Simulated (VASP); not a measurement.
**HfS3: the band gap, functional by functional**

Aim: the gap of HfS3 on one structure at many levels of theory. The starting structure is a computed structure from the Materials Project. The atoms were first relaxed with LDA in that cell, in a run that isn't shown, and the relaxed structure is the one below. Meshes and data sets differ where the inputs say so.

Program: VASP 6.6.1. Level of theory: Kohn-Sham DFT with plane waves and PAW; LDA, PBE, r2SCAN, TB-mBJ, LDA + spin-orbit coupling, r2SCAN + spin-orbit coupling, TB-mBJ + spin-orbit coupling and HSE06. Results are calculated unless marked as measured.

**1. Starting point**

It takes space group P2_1/m (No. 11, monoclinic). Conventional cell: a = 5.134 Å, b = 3.599 Å, c = 9.169 Å, α = 90.00°, β = 97.56°, γ = 90.00°. Nearest to Hf lie 8 S at 2.56 to 2.71 Å. Nearest to S lie 1 S at 2.07 Å and 2 Hf at 2.57 Å. Nearest to S lie 4 Hf at 2.56 to 2.71 Å. S has 1 S at 2.07 Å and 2 Hf at 2.57 Å nearest. Farther neighbours and most contacts between anions are not listed.

**2. Bands with LDA**

LDA, the lowest rung, knows the local density alone.

INCAR

```
SYSTEM = HfS3
PREC = Accurate
ENCUT = 350
EDIFF = 1E-06
NELM = 100
ISMEAR = 0
SIGMA = 0.03
LREAL = .FALSE.
ALGO = Normal
GGA = CA
NBANDS = 48
LASPH = .TRUE.
LORBIT = 11
LWAVE = .FALSE.
LCHARG = .FALSE.
KPAR = 8
```

POSCAR

```
HfS3
1.0
    5.1340115123      0.0000000000      0.0000000000
    0.0000000000      3.5988844500      0.0000000000
   -1.2058819440      0.0000000000      9.0894540011
Hf S
2 6
Direct
    0.7150253671      0.2500000000      0.3522013354
    0.2849746329      0.7500000000      0.6477986646
    0.4741911717      0.7500000000      0.1847290075
    0.5258088283      0.2500000000      0.8152709925
    0.7624604612      0.7500000000      0.5531895672
    0.2375395388      0.2500000000      0.4468104328
    0.1215191393      0.2500000000      0.8141795028
    0.8784808607      0.7500000000      0.1858204972
```

KPOINTS

```
Automatic mesh
0
Gamma
4 6 4
0 0 0
```

KPOINTS_OPT

```
Line mode
8
Line-mode
Reciprocal
  0.00000000   0.00000000   0.00000000 GAMMA
  0.00000000   0.00000000   0.50000000 Y

  0.00000000   0.00000000   0.50000000 Y
 -0.47133282   0.00000000   0.61070714 H

 -0.47133282   0.00000000   0.61070714 H
 -0.50000000   0.00000000   0.50000000 C

 -0.50000000   0.00000000   0.50000000 C
 -0.50000000   0.50000000   0.50000000 E

 -0.50000000   0.50000000   0.50000000 E
 -0.52866718   0.50000000   0.38929286 M1

 -0.52866718   0.50000000   0.38929286 M1
 -0.50000000   0.50000000   0.00000000 A

 -0.50000000   0.50000000   0.00000000 A
 -0.50000000   0.00000000   0.00000000 X

 -0.50000000   0.00000000   0.00000000 X
 -0.52866718   0.00000000   0.38929286 H1

 -0.47133282   0.50000000   0.61070714 M
  0.00000000   0.50000000   0.50000000 D

  0.00000000   0.50000000   0.50000000 D
  0.00000000   0.50000000   0.00000000 Z

  0.00000000   0.00000000   0.50000000 Y
  0.00000000   0.50000000   0.50000000 D
```

The projector-augmented-wave data sets are Hf_pv and S (LDA family, release 64).

Run with:

```console
mpirun -np 8 vasp_std
```

Output:

```text
[banner, memory and clock lines left out]
running    8 mpi-ranks, on    1 nodes
 distrk:  each k-point on    1 cores,    8 groups
 distr:  one band on    1 cores,    1 groups

 POSCAR found type information on POSCAR HfS
 POSCAR found :  2 types and       8 ions
|                                                                             |
|           W    W    AA    RRRRR   N    N  II  N    N   GGGG   !!!           |
|           W    W   A  A   R    R  NN   N  II  NN   N  G    G  !!!           |
|           W    W  A    A  R    R  N N  N  II  N N  N  G       !!!           |
|           W WW W  AAAAAA  RRRRR   N  N N  II  N  N N  G  GGG   !            |
|           WW  WW  A    A  R   R   N   NN  II  N   NN  G    G                |
|           W    W  A    A  R    R  N    N  II  N    N   GGGG   !!!           |
|                                                                             |
|     For optimal performance we recommend to set                             |
|       NCORE = 2 up to number-of-cores-per-socket                            |
|     NCORE specifies how many cores store one orbital (NPAR=cpu/NCORE).      |
|     This setting can greatly improve the performance of VASP for DFT.       |
|     The default, NCORE=1 might be grossly inefficient on modern             |
|     multi-core architectures or massively parallel machines. Do your        |
|     Unfortunately you need to use the default for GW and RPA                |
|     calculations (for HF NCORE is supported but not extensively tested      |
|     yet).                                                                   |
|                                                                             |

 LDA part: xc-table for (Slater(with rela. corr.)+CA(PZ))
 , standard interpolation
 POSCAR, INCAR and KPOINTS ok, starting setup
 FFT: planning ... GRIDC
 FFT: planning ... GRID_SOFT
 FFT: planning ... GRID
 WAVECAR not read
 entering main loop
       N       E                     dE             d eps       ncg     rms          rms(c)
DAV:   1     0.227047182510E+03    0.22705E+03   -0.21211E+04  4016   0.773E+02
DAV:   2    -0.455360306732E+02   -0.27258E+03   -0.25926E+03  4848   0.210E+02
DAV:   3    -0.623852974382E+02   -0.16849E+02   -0.16683E+02  4888   0.468E+01
DAV:   4    -0.626736930248E+02   -0.28840E+00   -0.28809E+00  4896   0.720E+00
DAV:   5    -0.626799882853E+02   -0.62953E-02   -0.62948E-02  4944   0.101E+00    0.703E+01
DAV:   6    -0.599039343577E+02    0.27761E+01   -0.39688E+00  4392   0.748E+00    0.480E+01
DAV:   7    -0.597445693577E+02    0.15937E+00   -0.20936E+00  4840   0.602E+00    0.448E+00
DAV:   8    -0.596419158090E+02    0.10265E+00   -0.54230E-01  4400   0.297E+00    0.278E+00
DAV:   9    -0.596393176378E+02    0.25982E-02   -0.65203E-02  4816   0.856E-01    0.873E-01
DAV:  10    -0.596387581732E+02    0.55946E-03   -0.65626E-03  4616   0.306E-01    0.760E-01
DAV:  11    -0.596385326671E+02    0.22551E-03   -0.10814E-03  4816   0.127E-01    0.821E-02
DAV:  12    -0.596385171424E+02    0.15525E-04   -0.15071E-04  4480   0.490E-02    0.687E-02
DAV:  13    -0.596385179502E+02   -0.80783E-06   -0.14239E-05  4880   0.126E-02    0.417E-02
DAV:  14    -0.596385189505E+02   -0.10003E-05   -0.39977E-06  4816   0.987E-03    0.501E-02
DAV:  15    -0.596385176607E+02    0.12898E-05   -0.25727E-06  3896   0.631E-03    0.820E-03
DAV:  16    -0.596385176585E+02    0.22101E-08   -0.50278E-07  2744   0.265E-03
   1 F= -.59638518E+02 E0= -.59638518E+02  d E =-.229178E-14
 Start KPOINTS_OPT (optional k-point list driver)
k-point batch [1-40\88]
       N       E                     dE             ncg
DAV:   1    -0.408088956473E+04   -0.37251E+05     4080
DAV:   2    -0.147673978871E+05   -0.10687E+05     4840
DAV:   3    -0.154324370572E+05   -0.66504E+03     4816
DAV:   4    -0.154444932237E+05   -0.12056E+02     4800
DAV:   5    -0.154447859820E+05   -0.29276E+00     4936
DAV:   6    -0.154447955194E+05   -0.95375E-02     4888
DAV:   7    -0.154447958883E+05   -0.36887E-03     5016
DAV:   8    -0.154447959045E+05   -0.16144E-04     4552
DAV:   9    -0.154447959052E+05   -0.71576E-06     3160
[...]
k-point batch [81-88\88]
       N       E                     dE             ncg
DAV:   1     0.383119065056E+05   -0.72549E+04      816
DAV:   2     0.361893263251E+05   -0.21226E+04      960
DAV:   3     0.360593546901E+05   -0.12997E+03      960
DAV:   4     0.360570267285E+05   -0.23280E+01     1000
DAV:   5     0.360569789014E+05   -0.47827E-01      992
DAV:   6     0.360569773626E+05   -0.15388E-02     1008
DAV:   7     0.360569773011E+05   -0.61476E-04      984
DAV:   8     0.360569772983E+05   -0.27872E-05      968
DAV:   9     0.360569772982E+05   -0.11706E-06      648
```

Wall time 42 s (8 MPI ranks of Intel Xeon Platinum 8559C (Emerald Rapids), shared host); peak memory 2.9 GiB; 5.4 min of CPU time.

Lines that name or quote the potential files are left out of all logs, and their timing lines are given in words.

From OUTCAR (step 2):

```text
ion  position               nearest neighbor table
   1  0.715  0.250  0.352-   5 2.56   5 2.56   8 2.57   8 2.57   3 2.57   3 2.57   6 2.71   6 2.71

  LATTYP: Found a simple monoclinic cell.
 ALAT       =     5.1340115123
 B/A-ratio  =     0.7009887768
 C/A-ratio  =     1.7859516263
 COS(beta)  =    -0.1315159004

 Subroutine GETGRP returns: Found  4 space group operations
 (whereof  2 operations were pure point group operations)

The static configuration has the point symmetry S_2 .
 The point group associated with its full space group is C_2h.

 Found     40 irreducible k-points:

   k-points           NKPTS =     40   k-points in BZ     NKDIM =     40   number of bands    NBANDS=     48

   dimension x,y,z NGX =    32 NGY =   24 NGZ =   56
   dimension x,y,z NGXF=    64 NGYF=   48 NGZF=  112

   ENCUT  =  350.0 eV  25.72 Ry    5.07 a.u.   7.83  5.49 13.99*2*pi/ulx,y,z

   NELECT =      56.0000    total number of electrons

 k-points in reciprocal lattice and weights: Automatic mesh
   0.00000000  0.00000000  0.00000000       0.010
   0.25000000  0.00000000  0.00000000       0.021
   0.50000000  0.00000000  0.00000000       0.010
   0.00000000  0.16666667  0.00000000       0.021
   0.25000000  0.16666667  0.00000000       0.042
   0.50000000  0.16666667  0.00000000       0.021
   0.00000000  0.33333333  0.00000000       0.021
   0.25000000  0.33333333  0.00000000       0.042
   0.50000000  0.33333333  0.00000000       0.021
[...]
0.25000000  0.50000000  0.50000000       0.021
   0.50000000  0.50000000  0.50000000       0.010

 average (electrostatic) potential at core
       1 -38.5634       2 -38.5634       3 -88.0779       4 -88.0779       5 -87.2206
       6 -87.2206       7 -88.0703       8 -88.0703

 E-fermi :   3.8701

 k-point     1 :       0.0000    0.0000    0.0000
  band No.  band energies     occupation
    ...
     24       3.1682      2.00000
     25       3.2845      2.00000
     26       3.3180      2.00000
     27       3.5639      2.00000
     28       3.7199      2.00000
     29       4.7968      0.00000
     30       5.4682      0.00000
     31       7.3796      0.00000
     32       7.5312      0.00000
     33       7.6473      0.00000
    ...

 k-point     2 :       0.2500    0.0000    0.0000
  band No.  band energies     occupation
    ...
     24       2.5784      2.00000
     25       3.3315      2.00000
     26       3.3570      2.00000
     27       3.5281      2.00000
     28       3.6914      2.00000
     29       5.0571      0.00000
     30       5.5033      0.00000
     31       6.3982      0.00000
     32       6.7846      0.00000
     33       7.0098      0.00000
    ...

 k-point     3 :       0.5000    0.0000    0.0000
  band No.  band energies     occupation
    ...
     24       1.9685      2.00000
     25       3.1138      2.00000
     26       3.4669      2.00000
     27       3.4857      2.00000
     28       3.5107      2.00000
     29       5.1368      0.00000
     30       5.2964      0.00000
     31       5.4748      0.00000
     32       5.5344      0.00000
     33       6.7147      0.00000
    ...

  Total       -4.0349641     -3.7993846     -1.5554665      0.0000000      0.0000000     -0.0171791
  in kB      -38.4935286    -36.2461020    -14.8391393      0.0000000      0.0000000     -0.1638882
  external PRESSURE =     -29.8595900 kB  Pullay stress =       0.0000000 kB

  energy-cutoff  :      350.00
  volume of cell :      167.94
      direct lattice vectors                 reciprocal lattice vectors
     5.134011512  0.000000000  0.000000000     0.194779462  0.000000000  0.025841050
     0.000000000  3.598884450  0.000000000     0.000000000  0.277863881  0.000000000
    -1.205881944  0.000000000  9.089454001     0.000000000  0.000000000  0.110017609

 POSITION                                       TOTAL-FORCE (eV/Angst)
 -----------------------------------------------------------------------------------
      3.24624      0.89972      3.20132         0.002300      0.000000      0.001853
      0.68189      2.69916      5.88814        -0.002300      0.000000     -0.001853
      2.21174      2.69916      1.67909        -0.002285      0.000000     -0.007921
      1.71639      0.89972      7.41037         0.002285     -0.000000      0.007921
      3.24740      2.69916      5.02819         0.001286      0.000000      0.001249
      0.68073      0.89972      4.06126        -0.001286      0.000000     -0.001249
     -0.35792      0.89972      7.40045        -0.009849      0.000000     -0.004737
      4.28605      2.69916      1.68901         0.009849      0.000000      0.004737
 -----------------------------------------------------------------------------------
    total drift:                               -0.000000      0.000000      0.000000

  FREE ENERGIE OF THE ION-ELECTRON SYSTEM (eV)
  ---------------------------------------------------
  free  energy   TOTEN  =       -59.6385176585 eV

  energy  without entropy=      -59.6385176585  energy(sigma->0) =      -59.63851766

 total charge
# of ion       s       p       d       tot
------------------------------------------
    1        0.288   6.480   1.595   8.363
    2        0.288   6.480   1.595   8.363
    3        1.365   2.318   0.000   3.683
    4        1.365   2.318   0.000   3.683
    5        1.322   2.440   0.000   3.763
    6        1.322   2.440   0.000   3.763
    7        1.365   2.319   0.000   3.684
    8        1.365   2.319   0.000   3.684
--------------------------------------------------
tot          8.680  27.114   3.190  38.985

[... 3 further parts left out ...]
```

Spin-orbit coupling is off here; with elements this heavy it can split and shift levels by tenths of an eV. At this level the cell is under a tension of 3.0 GPa, so at these settings it is away from equilibrium.

LDA gives a least gap of 0.978 eV, and a least direct gap of 1.004 eV.

**3. Bands with PBE**

PBE, the usual starting point, adds the gradient of the density.

Edit INCAR of step 2 so:

```diff
@@ -9,3 +9,3 @@
 ALGO = Normal
-GGA = CA
+GGA = PE
 NBANDS = 48
```

POSCAR is that of step 2.

KPOINTS is that of step 2.

KPOINTS_OPT is that of step 2.

The projector-augmented-wave data sets are Hf_pv and S (PBE family, release 64).

Run with:

```console
mpirun -np 8 vasp_std
```

Output:

```text
[banner, memory and clock lines left out]
running    8 mpi-ranks, on    1 nodes
[...]
[... a notice as in an earlier step ...]

 LDA part: xc-table for (Slater+PW92), standard interpolation
 POSCAR, INCAR and KPOINTS ok, starting setup
[...]
entering main loop
       N       E                     dE             d eps       ncg     rms          rms(c)
DAV:   1     0.236862020529E+03    0.23686E+03   -0.21262E+04  4016   0.774E+02
DAV:   2    -0.396287232726E+02   -0.27649E+03   -0.26300E+03  4848   0.212E+02
DAV:   3    -0.568164199881E+02   -0.17188E+02   -0.17019E+02  4896   0.474E+01
DAV:   4    -0.571163582637E+02   -0.29994E+00   -0.29961E+00  4888   0.737E+00
[...]
DAV:  14    -0.541299310963E+02   -0.72263E-05   -0.12741E-05  4392   0.151E-02    0.521E-02
DAV:  15    -0.541299298421E+02    0.12542E-05   -0.20565E-06  4048   0.550E-03    0.170E-02
DAV:  16    -0.541299298345E+02    0.75247E-08   -0.44791E-07  2768   0.258E-03
   1 F= -.54129930E+02 E0= -.54129930E+02  d E =-.649508E-25
 Start KPOINTS_OPT (optional k-point list driver)
k-point batch [1-40\88]
       N       E                     dE             ncg
DAV:   1    -0.370173192397E+04   -0.36871E+05     4080
DAV:   2    -0.145456375120E+05   -0.10844E+05     4848
DAV:   3    -0.152211200820E+05   -0.67548E+03     4808
DAV:   4    -0.152335430823E+05   -0.12423E+02     4840
DAV:   5    -0.152338428230E+05   -0.29974E+00     4936
DAV:   6    -0.152338528920E+05   -0.10069E-01     4984
DAV:   7    -0.152338532618E+05   -0.36988E-03     4952
DAV:   8    -0.152338532780E+05   -0.16171E-04     4608
DAV:   9    -0.152338532787E+05   -0.65017E-06     3224
[...]
k-point batch [81-88\88]
       N       E                     dE             ncg
DAV:   1     0.383881220027E+05   -0.71787E+04      816
DAV:   2     0.362344444558E+05   -0.21537E+04      960
DAV:   3     0.361020506679E+05   -0.13239E+03      976
DAV:   4     0.360996372545E+05   -0.24134E+01     1008
DAV:   5     0.360995869973E+05   -0.50257E-01      976
DAV:   6     0.360995853684E+05   -0.16289E-02     1024
DAV:   7     0.360995853046E+05   -0.63759E-04      984
DAV:   8     0.360995853018E+05   -0.28004E-05      960
DAV:   9     0.360995853017E+05   -0.10561E-06      640
```

Elapsed: 31 s, on 8 MPI ranks; peak memory 3 GiB; 4 min of CPU time.

From OUTCAR (step 3):

```text
  Total        2.3837116      2.6225188      4.2487279      0.0000000      0.0000000     -0.0124731
  in kB       22.7405916     25.0188100     40.5328334      0.0000000      0.0000000     -0.1189936
  external PRESSURE =      29.4307450 kB  Pullay stress =       0.0000000 kB

 POSITION                                       TOTAL-FORCE (eV/Angst)
 -----------------------------------------------------------------------------------
      3.24624      0.89972      3.20132        -0.000423     -0.000000      0.051464
      0.68189      2.69916      5.88814         0.000423     -0.000000     -0.051464
      2.21174      2.69916      1.67909        -0.228877      0.000000     -0.297550
      1.71639      0.89972      7.41037         0.228877     -0.000000      0.297550
      3.24740      2.69916      5.02819         0.001163     -0.000000      0.154064
      0.68073      0.89972      4.06126        -0.001163     -0.000000     -0.154064
     -0.35792      0.89972      7.40045        -0.241174     -0.000000      0.319359
      4.28605      2.69916      1.68901         0.241174     -0.000000     -0.319359
 -----------------------------------------------------------------------------------
    total drift:                               -0.000000      0.000000      0.000000

  FREE ENERGIE OF THE ION-ELECTRON SYSTEM (eV)
  ---------------------------------------------------
  free  energy   TOTEN  =       -54.1299298345 eV

  energy  without entropy=      -54.1299298345  energy(sigma->0) =      -54.12992983

[... 2 parts as in an earlier step ...]

[... 1 further part left out ...]
[key lines of the parts left out:]
E-fermi :   4.0633
```

The log as kept lacks single lines of electronic cycles.

PBE gives a least gap of 1.138 eV, and a least direct gap of 1.163 eV. The least gap is +0.160 eV from that of LDA.

(Continued in part 2 of 3.)

[Lines on the potential files, build, host, timing and source positions are cut from VASP's logs without a mark.]

[Logs are printed without paths, hosts, clocks, repeated set-up lines and the standing remarks that a program may print on its own settings, such as how far it seeks lower states.]

[Hosts, paths, dates, database ids (printed as entryN), source tags and the programs' standing remarks are cut or masked in the printed files.]
